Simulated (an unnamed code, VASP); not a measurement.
# FeGe: VASP beside the unnamed code, part 2 of 2

Wanted: the spread between two codes on one cell, functional and k mesh.

VASP 6.6.1 and the unnamed code.

So far. Step 2 (unnamed code: single point, PBEsol, DFT+U): The run ends at a pressure of 11.16 GPa.

**3. VASP: single point, PBEsol, DFT+U**

Level of this step: PBEsol, DFT+U (Fe d 5.3 eV), spin-polarised from a ferromagnetic start; plane waves and PAW (Ge_d, Fe) (VASP).

The same cell, functional, mesh and smearing now go to VASP, with its own data sets and cutoff.

Lines of VASP's logs that name or quote its potential files are left out.

INCAR

```
SYSTEM = FeGe
PREC = Accurate
ENCUT = 410
EDIFF = 1E-05
NELM = 100
ISMEAR = 0
SIGMA = 0.05
LREAL = .FALSE.
ALGO = Normal
GGA = PS
NBANDS = 43
ISPIN = 2
MAGMOM = 0 0 0 3 3 3
LDAU = .TRUE.
LDAUTYPE = 2
LDAUL = -1 2
LDAUU = 0 5.3
LDAUJ = 0 0
LDAUPRINT = 1
LASPH = .TRUE.
LMAXMIX = 4
LORBIT = 11
LWAVE = .FALSE.
LCHARG = .FALSE.
KPAR = 4
```

POSCAR

```
FeGe
1.0
    4.9976023358      0.0000000000      0.0000000000
   -2.4988011679      4.3280505808      0.0000000000
    0.0000000000      0.0000000000      4.1157613500
Ge Fe
3 3
Direct
    0.6666666667      0.3333333333      0.5000000000
    0.3333333333      0.6666666667      0.5000000000
    0.0000000000      0.0000000000      0.0000000000
    0.0000000000      0.5000000000      0.0000000000
    0.5000000000      0.5000000000      0.0000000000
    0.5000000000      0.0000000000      0.0000000000
```

KPOINTS

```
Automatic mesh
0
Gamma
6 6 6
0 0 0
```

PAW data sets: Ge_d and Fe (PBE family, release 64).

Command:

```sh
$ mpirun -np 4 vasp_std
```

Numbers of over 12 decimals in the logs are rounded to 6 here.

The log of the run:

```text
[banner, memory and clock lines left out]
running    4 mpi-ranks, on    1 nodes
 distrk:  each k-point on    1 cores,    4 groups
 distr:  one band on    1 cores,    1 groups

 POSCAR found type information on POSCAR GeFe
 POSCAR found :  2 types and       6 ions
|                                                                             |
|               ----> ADVICE to this user running VASP <----                  |
|                                                                             |
|     You enforced a specific xc type in the INCAR file but a different       |
|     [... a line on the potential file left out ...]
|     I HOPE YOU KNOW WHAT YOU ARE DOING!                                     |
|                                                                             |

 LDA part: xc-table for (Slater+PW92), standard interpolation
 POSCAR, INCAR and KPOINTS ok, starting setup
 FFT: planning ... GRIDC
 FFT: planning ... GRID_SOFT
 FFT: planning ... GRID
 WAVECAR not read
 entering main loop
       N       E                     dE             d eps       ncg     rms          rms(c)
DAV:   1     0.616306815170E+03    0.61631E+03   -0.25396E+04  5617   0.340E+03
DAV:   2     0.879884789474E+02   -0.52832E+03   -0.50353E+03  4816   0.749E+02
DAV:   3    -0.246601801338E+02   -0.11265E+03   -0.10782E+03  4847   0.226E+02
DAV:   4    -0.319657416899E+02   -0.73056E+01   -0.72037E+01  5807   0.680E+01
DAV:   5    -0.321337571550E+02   -0.16802E+00   -0.16763E+00  5554   0.109E+01    0.245E+01
DAV:   6    -0.319766697404E+02    0.15709E+00   -0.43414E+01  5504   0.666E+01    0.187E+01
DAV:   7    -0.300053871225E+02    0.19713E+01   -0.10808E+01  5434   0.409E+01    0.939E+00
DAV:   8    -0.302692671834E+02   -0.26388E+00   -0.11756E+00  5961   0.603E+00    0.498E+00
DAV:   9    -0.303845836902E+02   -0.11532E+00   -0.49874E-01  6841   0.668E+00    0.165E+00
DAV:  10    -0.304564651014E+02   -0.71881E-01   -0.12790E-01  5925   0.263E+00    0.746E-01
DAV:  11    -0.305049221076E+02   -0.48457E-01   -0.97381E-02  5811   0.174E+00    0.629E-01
DAV:  12    -0.305155212773E+02   -0.10599E-01   -0.16892E-02  5873   0.897E-01    0.446E-01
DAV:  13    -0.305227386560E+02   -0.72174E-02   -0.14165E-02  6178   0.706E-01    0.296E-01
DAV:  14    -0.305256319910E+02   -0.28933E-02   -0.11769E-02  6273   0.746E-01    0.110E-01
DAV:  15    -0.305261258569E+02   -0.49387E-03   -0.25560E-03  5461   0.299E-01    0.645E-02
DAV:  16    -0.305261730144E+02   -0.47158E-04   -0.33328E-04  5381   0.168E-01    0.316E-02
DAV:  17    -0.305261951347E+02   -0.22120E-04   -0.46609E-05  4590   0.569E-02    0.195E-02
DAV:  18    -0.305262010370E+02   -0.59023E-05   -0.13939E-05  3126   0.272E-02
   1 F= -.30526201E+02 E0= -.30524708E+02  d E =-.298509E-02  mag=     8.3469
```

Parts of OUTCAR (step 3):

```text
ion  position               nearest neighbor table
   1  0.667  0.333  0.500-   6 2.51   6 2.51   4 2.51   4 2.51   5 2.51   5 2.51   2 2.89   2 2.89
                             2 2.89
   2  0.333  0.667  0.500-   6 2.51   6 2.51   4 2.51   4 2.51   5 2.51   5 2.51   1 2.89   1 2.89
                             1 2.89
   3  0.000  0.000  0.000-   4 2.50   5 2.50   4 2.50   5 2.50   6 2.50   6 2.50
   4  0.000  0.500  0.000-   3 2.50   6 2.50   3 2.50   6 2.50   5 2.50   5 2.50   2 2.51   2 2.51
                             1 2.51   1 2.51
   5  0.500  0.500  0.000-   3 2.50   6 2.50   6 2.50   3 2.50   4 2.50   4 2.50   2 2.51   2 2.51
                             1 2.51   1 2.51
   6  0.500  0.000  0.000-   4 2.50   5 2.50   5 2.50   4 2.50   3 2.50   3 2.50   2 2.51   2 2.51
                             1 2.51   1 2.51

  LATTYP: Found a hexagonal cell.
 ALAT       =     4.9976023358
 C/A-ratio  =     0.8235471879

 Subroutine GETGRP returns: Found 24 space group operations
 (whereof 24 operations were pure point group operations)

The static configuration has the point symmetry D_6h.

 Found     28 irreducible k-points:

   k-points           NKPTS =     28   k-points in BZ     NKDIM =     28   number of bands    NBANDS=     43

   dimension x,y,z NGX =    36 NGY =   36 NGZ =   28
   dimension x,y,z NGXF=    72 NGYF=   72 NGZF=   56

   ENCUT  =  410.0 eV  30.13 Ry    5.49 a.u.   8.25  8.25  6.80*2*pi/ulx,y,z

   NELECT =      66.0000    total number of electrons

 k-points in reciprocal lattice and weights: Automatic mesh
   0.00000000  0.00000000  0.00000000       0.005
   0.16666667 -0.00000000  0.00000000       0.028
   0.33333333  0.00000000  0.00000000       0.028
   0.50000000 -0.00000000  0.00000000       0.014
   0.16666667  0.16666667  0.00000000       0.028
   0.33333333  0.16666667  0.00000000       0.056
   0.33333333  0.33333333  0.00000000       0.009
   0.00000000  0.00000000  0.16666667       0.009
   0.16666667 -0.00000000  0.16666667       0.056
[...]
0.33333333  0.16666667  0.50000000       0.056
   0.33333333  0.33333333  0.50000000       0.009

atom =   4  type =  2  l = 2

 onsite density matrix

spin component  1

  0.9389  0.0000 -0.0070  0.0000  0.0001
  0.0000  0.9441  0.0000 -0.0038  0.0000
 -0.0070  0.0000  0.9228 -0.0000 -0.0040
  0.0000 -0.0038 -0.0000  0.9398 -0.0000
  0.0001  0.0000 -0.0040 -0.0000  0.9388

spin component  2

  0.3046 -0.0000 -0.0682 -0.0000 -0.1585
 -0.0000  0.1036  0.0000  0.0227 -0.0000
 -0.0682  0.0000  0.7119  0.0000 -0.0394
 -0.0000  0.0227  0.0000  0.1299  0.0000
 -0.1585 -0.0000 -0.0394  0.0000  0.4876

 occupancies and eigenvectors

  o =  0.0905  v =  0.0000  0.0000  0.0000  0.0000  0.0000 -0.0000 -0.8660 -0.0000  0.5000 -0.0000      0.0000  0.0000  0.0000  0.0000  0.0000  0.0000  0.0000  0.0000  0.0000  0.0000
  o =  0.1430  v =  0.0000  0.0000  0.0000  0.0000  0.0000  0.0000  0.5000  0.0000  0.8660  0.0000      0.0000  0.0000  0.0000  0.0000  0.0000  0.0000  0.0000  0.0000  0.0000  0.0000
  o =  0.2010  v =  0.0000  0.0000  0.0000  0.0000  0.0000  0.8559 -0.0000  0.1524 -0.0000  0.4942      0.0000  0.0000  0.0000  0.0000  0.0000  0.0000  0.0000  0.0000  0.0000  0.0000
  o =  0.5791  v =  0.0000  0.0000  0.0000  0.0000  0.0000  0.5000  0.0000 -0.0000 -0.0000 -0.8660      0.0000  0.0000  0.0000  0.0000  0.0000  0.0000  0.0000  0.0000  0.0000  0.0000
  o =  0.7240  v =  0.0000  0.0000  0.0000  0.0000  0.0000 -0.1320  0.0000  0.9883  0.0000 -0.0762      0.0000  0.0000  0.0000  0.0000  0.0000  0.0000  0.0000  0.0000  0.0000  0.0000
  o =  0.9194  v =  0.3317 -0.0000  0.9237 -0.0000  0.1915  0.0000  0.0000  0.0000  0.0000  0.0000      0.0000  0.0000  0.0000  0.0000  0.0000  0.0000  0.0000  0.0000  0.0000  0.0000
  o =  0.9376  v = -0.0000 -0.5000 -0.0000 -0.8660 -0.0000  0.0000  0.0000  0.0000  0.0000  0.0000      0.0000  0.0000  0.0000  0.0000  0.0000  0.0000  0.0000  0.0000  0.0000  0.0000
  o =  0.9387  v =  0.5000  0.0000  0.0000  0.0000 -0.8660  0.0000  0.0000  0.0000  0.0000  0.0000      0.0000  0.0000  0.0000  0.0000  0.0000  0.0000  0.0000  0.0000  0.0000  0.0000
[...]
o =  0.1430  v =  0.0000  0.0000  0.0000  0.0000  0.0000  0.0000 -1.0000 -0.0000  0.0000 -0.0000      0.0000  0.0000  0.0000  0.0000  0.0000  0.0000  0.0000  0.0000  0.0000  0.0000
  o =  0.2010  v =  0.0000  0.0000  0.0000  0.0000  0.0000  0.0000  0.0000  0.1524 -0.0000 -0.9883      0.0000  0.0000  0.0000  0.0000  0.0000  0.0000  0.0000  0.0000  0.0000  0.0000
  o =  0.5791  v =  0.0000  0.0000  0.0000  0.0000  0.0000  1.0000  0.0000  0.0000  0.0000  0.0000      0.0000  0.0000  0.0000  0.0000  0.0000  0.0000  0.0000  0.0000  0.0000  0.0000
  o =  0.7240  v =  0.0000  0.0000  0.0000  0.0000  0.0000  0.0000 -0.0000  0.9883 -0.0000  0.1524      0.0000  0.0000  0.0000  0.0000  0.0000  0.0000  0.0000  0.0000  0.0000  0.0000
  o =  0.9194  v =  0.0000 -0.0000 -0.9237  0.0000  0.3830  0.0000  0.0000  0.0000  0.0000  0.0000      0.0000  0.0000  0.0000  0.0000  0.0000  0.0000  0.0000  0.0000  0.0000  0.0000
  o =  0.9376  v =  0.0000 -1.0000  0.0000  0.0000  0.0000  0.0000  0.0000  0.0000  0.0000  0.0000      0.0000  0.0000  0.0000  0.0000  0.0000  0.0000  0.0000  0.0000  0.0000  0.0000
  o =  0.9387  v =  1.0000  0.0000  0.0000  0.0000  0.0000  0.0000  0.0000  0.0000  0.0000  0.0000      0.0000  0.0000  0.0000  0.0000  0.0000  0.0000  0.0000  0.0000  0.0000  0.0000
  o =  0.9423  v =  0.0000  0.0000  0.3830  0.0000  0.9237  0.0000  0.0000  0.0000  0.0000  0.0000      0.0000  0.0000  0.0000  0.0000  0.0000  0.0000  0.0000  0.0000  0.0000  0.0000
  o =  0.9463  v =  0.0000 -0.0000  0.0000 -1.0000  0.0000  0.0000  0.0000  0.0000  0.0000  0.0000      0.0000  0.0000  0.0000  0.0000  0.0000  0.0000  0.0000  0.0000  0.0000  0.0000

 average (electrostatic) potential at core
       1 -72.3377       2 -72.3377       3 -72.1323       4 -42.6744       5 -42.6744
       6 -42.6744

 E-fermi :   6.6599

 spin component 1
 k-point     1 :       0.0000    0.0000    0.0000
  band No.  band energies     occupation
    ...
     34       3.6262      1.00000
     35       3.7352      1.00000
     36       4.2480      1.00000
     37       5.9731      1.00000
     38       5.9731      1.00000
     39       9.0072      0.00000
     40       9.5880      0.00000
     41      10.8489      0.00000
     42      10.8489      0.00000
     43      11.2339      0.00000

 k-point     2 :       0.1667   -0.0000    0.0000
  band No.  band energies     occupation
    ...
     33       3.0818      1.00000
     34       3.9556      1.00000
     35       4.3143      1.00000
     36       5.1737      1.00000
     37       6.4129      1.00000
     38       6.7455      0.00774
     39       9.3775      0.00000
     40       9.3825      0.00000
     41      10.0332      0.00000
     42      10.2766      0.00000
    ...

 k-point     3 :       0.3333    0.0000    0.0000
  band No.  band energies     occupation
    ...
     32       2.4807      1.00000
     33       2.6173      1.00000
     34       4.5912      1.00000
     35       5.0562      1.00000
     36       5.9949      1.00000
     37       7.6444      0.00000
     38       7.8945      0.00000
     39       8.2164      0.00000
     40       9.0084      0.00000
     41       9.6365      0.00000
    ...

 k-point     4 :       0.5000   -0.0000    0.0000
  band No.  band energies     occupation
    ...
     31       2.2122      1.00000
     32       2.3679      1.00000
     33       2.4789      1.00000
     34       4.6469      1.00000
     35       5.9909      1.00000
     36       6.8715      0.00000
     37       7.1116      0.00000
     38       7.1772      0.00000
     39       8.6764      0.00000
     40       9.5379      0.00000
    ...

 k-point     5 :       0.1667    0.1667    0.0000
  band No.  band energies     occupation
    ...
     32       2.6941      1.00000
     33       2.7136      1.00000
     34       4.7343      1.00000
     35       4.7499      1.00000
     36       5.3593      1.00000
     37       7.2747      0.00000
     38       7.9939      0.00000
     39       9.0155      0.00000
     40       9.1014      0.00000
     41       9.1244      0.00000
    ...

 k-point     6 :       0.3333    0.1667    0.0000
  band No.  band energies     occupation
    ...
     32       2.4342      1.00000
     33       2.6531      1.00000
     34       4.9911      1.00000
     35       5.8724      1.00000
     36       6.0651      1.00000
     37       7.3857      0.00000
     38       7.6080      0.00000
     39       8.4199      0.00000
     40       8.8051      0.00000
     41       8.9764      0.00000
    ...

  Total        3.6931868      3.6931868      4.1817444      0.0000000      0.0000000      0.0000000
  in kB       66.4672401     66.4672401     75.2599388      0.0000000      0.0000000      0.0000000
  external PRESSURE =      69.3981397 kB  Pullay stress =       0.0000000 kB

  energy-cutoff  :      410.00
  volume of cell :       89.02
      direct lattice vectors                 reciprocal lattice vectors
     4.997602336  0.000000000  0.000000000     0.200095953  0.115525452  0.000000000
    -2.498801168  4.328050581  0.000000000     0.000000000  0.231050904  0.000000000
     0.000000000  0.000000000  4.115761350     0.000000000  0.000000000  0.242968412

 POSITION                                       TOTAL-FORCE (eV/Angst)
 -----------------------------------------------------------------------------------
      2.49880      1.44268      2.05788        -0.000000      0.000000      0.000000
     -0.00000      2.88537      2.05788         0.000000      0.000000      0.000000
      0.00000      0.00000      0.00000        -0.000000      0.000000      0.000000
     -1.24940      2.16403      0.00000        -0.000000      0.000000      0.000000
      1.24940      2.16403      0.00000        -0.000000      0.000000      0.000000
      2.49880      0.00000      0.00000        -0.000000      0.000000      0.000000
 -----------------------------------------------------------------------------------
    total drift:                                0.000000      0.000000     -0.000000

  FREE ENERGIE OF THE ION-ELECTRON SYSTEM (eV)
  ---------------------------------------------------
  free  energy   TOTEN  =       -30.5262010370 eV

  energy  without entropy=      -30.5232159486  energy(sigma->0) =      -30.52470849

 total charge
# of ion       s       p       d       tot
------------------------------------------
    1        1.164   1.178  10.054  12.396
    2        1.164   1.178  10.054  12.396
    3        1.170   1.196  10.029  12.395
    4        0.438   0.568   6.390   7.396
    5        0.438   0.568   6.390   7.396
    6        0.438   0.568   6.390   7.396
--------------------------------------------------
tot          4.813   5.256  49.307  59.376

 magnetization (x)
# of ion       s       p       d       tot
------------------------------------------
    1        0.008  -0.071  -0.001  -0.064
    2        0.008  -0.071  -0.001  -0.064
    3        0.010  -0.160   0.003  -0.147
    4        0.007  -0.007   2.943   2.943
    5        0.007  -0.007   2.943   2.943
    6        0.007  -0.007   2.943   2.943
--------------------------------------------------
tot          0.047  -0.324   8.831   8.554

[... 6 further parts left out ...]
```

A U on the itinerant d states of such a compound is hard to justify; it moves the bands at the Fermi level and favours large moments.

**4. Differences**

Known differences besides the PAW data sets themselves: U acts on the PAW sphere in VASP and on atomic orbitals in the unnamed code, so only states and trends compare; the data sets hold 90 valence electrons in the unnamed code (default PAW (the set named soft_2) files) and 66 in VASP; the cutoff is 420 eV in the unnamed code and 410 eV in VASP; the unnamed code makes its cores anew for this functional, VASP keeps those of its PBE data sets; site moments are counted in spheres of each program's own size. Total energies have different zeros and are not compared.

The two programs side by side:

| quantity | unnamed code | VASP | difference |
| --- | --- | --- | --- |
| pressure (GPa) | 11.16 | 6.94 | +4.22 |
| total moment (μB) | 8.26 | 8.35 | -0.08 |
| moment on Fe4 (μB) | 2.81 | 2.94 | -0.14 |
| moment on Fe5 (μB) | 2.81 | 2.94 | -0.14 |
| moment on Fe6 (μB) | 2.81 | 2.94 | -0.14 |
| moment on Ge3 (μB) | -0.10 | -0.15 | +0.04 |
| moment on Ge1 (μB) | -0.04 | -0.06 | +0.02 |
| moment on Ge2 (μB) | -0.04 | -0.06 | +0.02 |

The unnamed code's pressure holds a Pulay correction of 0.07 GPa; VASP's holds none.

**5. What came out**

| Item | Value |
| --- | --- |
| difference in moment on Fe4 (single point, PBEsol, DFT+U) | -0.14 μB |

What this shows: The difference in moment on Fe4 is -0.14 μB (single point, PBEsol, DFT+U). How closely two codes agree says nothing of how well the functional describes the real material.

[Lines on the potential files, build, host, timing and source positions are cut from VASP's logs without a mark.]

[Logs are printed without paths, hosts, clocks, repeated set-up lines and the standing remarks that a program may print on its own settings, such as how far it seeks lower states.]

[Hosts, paths, dates, database ids (printed as entryN), source tags and the programs' standing remarks are cut or masked in the printed files.]
